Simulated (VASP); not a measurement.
# CaO, phonons at the zone centre: which settings are enough?

CaO, Fm-3m (no. 225), 2 atoms in the cell. PBEsol, zone-centre phonons; PAW potentials Ca_sv, O (PBE set). VASP 6.6.1.

Wanted: optical modes within 2 cm⁻¹.

Geometry: relaxed with this functional.

POSCAR:
```
CaO
1.0
    0.0000000000      2.3875753160      2.3875753160
    2.3875753160      0.0000000000      2.3875753160
    2.3875753160      2.3875753160      0.0000000000
Ca O
1 1
Direct
    0.0000000000      0.0000000000      0.0000000000
    0.5000000000      0.5000000000      0.5000000000
```

The series start from Plane-wave cutoff (eV): 520; k mesh: 8x8x8; SCF threshold (eV): 1e-7; Method: finite differences with symmetry (IBRION 6, NFREE 2, POTIM 0.015). Each series keeps the choices made before it, and each single choice may use up half of a tolerance.

## Plane-wave cutoff (eV)

| Plane-wave cutoff (eV) | Optical modes, largest deviation (cm⁻¹) | SCF iterations | Time (s) |
|---|---|---|---|
| 320 | 6.5 | 43 | 9.6 |
| 400 | 2.9 | 41 | 11 |
| 520 | 1.0 | 41 | 18 |
| 600 | 1.1 | 41 | 21 |
| 720 (reference) | 0.0 | 42 | 24 |

Chosen: 720; the next looser run is off by more than half of the tolerance, so convergence isn't shown beyond this value.

## k mesh

| k mesh | Optical modes, largest deviation (cm⁻¹) | SCF iterations | Time (s) |
|---|---|---|---|
| 4x4x4 | 5.1 | 41 | 11 |
| 6x6x6 | 0.3 | 42 | 16 |
| 8x8x8 | 0.0 | 42 | 24 |
| 10x10x10 (reference) | 0.0 | 42 | 35 |

Chosen: 6x6x6, the loosest value from which every tighter one stays within half of the tolerance.

## SCF threshold (eV)

| SCF threshold (eV) | Optical modes, largest deviation (cm⁻¹) | SCF iterations | Time (s) |
|---|---|---|---|
| 0.001 | 19.7 | 22 | 9.4 |
| 0.0001 | 1.4 | 25 | 10 |
| 1e-5 | 0.6 | 32 | 12 |
| 1e-7 (reference) | 0.0 | 42 | 16 |

Chosen: 1e-5.

## Method

| Method | Optical modes, largest deviation (cm⁻¹) | SCF iterations | Time (s) |
|---|---|---|---|
| finite differences with symmetry (IBRION 6, NFREE 2, POTIM 0.015) | 0.0 | 32 | 12 |
| one displacement (NFREE 1) | 1.6 | 22 | 8.1 |
| four displacements (NFREE 4) | 1.3 | 51 | 24 |
| POTIM 0.005 | 3.5 | 26 | 11 |
| POTIM 0.04 | 3.5 | 33 | 14 |
| perturbation theory (IBRION 8) | 2.0 | 30 | 22 |
| no symmetry (IBRION 5) | 0.8 | 72 | 35 |

Chosen: finite differences with symmetry (IBRION 6, NFREE 2, POTIM 0.015); no other choice that stays within half of the tolerance saves 30 % of the time.

## All choices together

| Input | Optical modes, largest deviation (cm⁻¹) | Time (s) |
|---|---|---|
| program defaults, k mesh 6x6x6 (naive) | 2.9 | 3.4 |
| chosen settings | 0.3 | 12 |
| reference settings throughout | 0.0 | 35 |

The chosen settings stay within the tolerance of the reference run, but the reference itself isn't shown to be converged in: Plane-wave cutoff (eV).

Values of the reference run: Optical modes: 274.6, 274.6, 274.6 cm⁻¹.

## The input

INCAR:
```
PREC = Accurate
ENCUT = 720
EDIFF = 1E-5
ISMEAR = 0
SIGMA = 0.02
LREAL = F
LASPH = T
ALGO = Normal
NELM = 120
LWAVE = F
LCHARG = F
GGA = PS
IBRION = 6
NFREE = 2
POTIM = 0.015
NSW = 1
ISIF = 2
KPAR = 2
```

KPOINTS:
```
Automatic mesh
0
Gamma
  6 6 6
  0 0 0
```

Commands:
```
cat potpaw_PBE.64/Ca_sv/POTCAR potpaw_PBE.64/O/POTCAR > POTCAR
mpirun -np 2 vasp_std > vasp.out
```

Limits: the long-range field of polar modes isn't in these frequencies, so the longitudinal modes come out as transverse ones; differences of forces, stresses or dipoles magnify SCF noise, so a threshold of 1e-7 eV is safer than a looser one that happens to pass; the cell was relaxed beforehand at a higher cutoff and on a dense mesh; whether these settings would do for relaxing it wasn't tried.

The chosen input took VASP 6.6.1 12 s on 2 cores (Intel Xeon 6975P-C (Granite Rapids)), a shared host.

## An input that fails: too few electronic steps

The SCF loop stops at its limit of 3 steps, so the numbers aren't converged.

Changes against the starting input:
```
- NELM = 120
+ NELM = 3
```
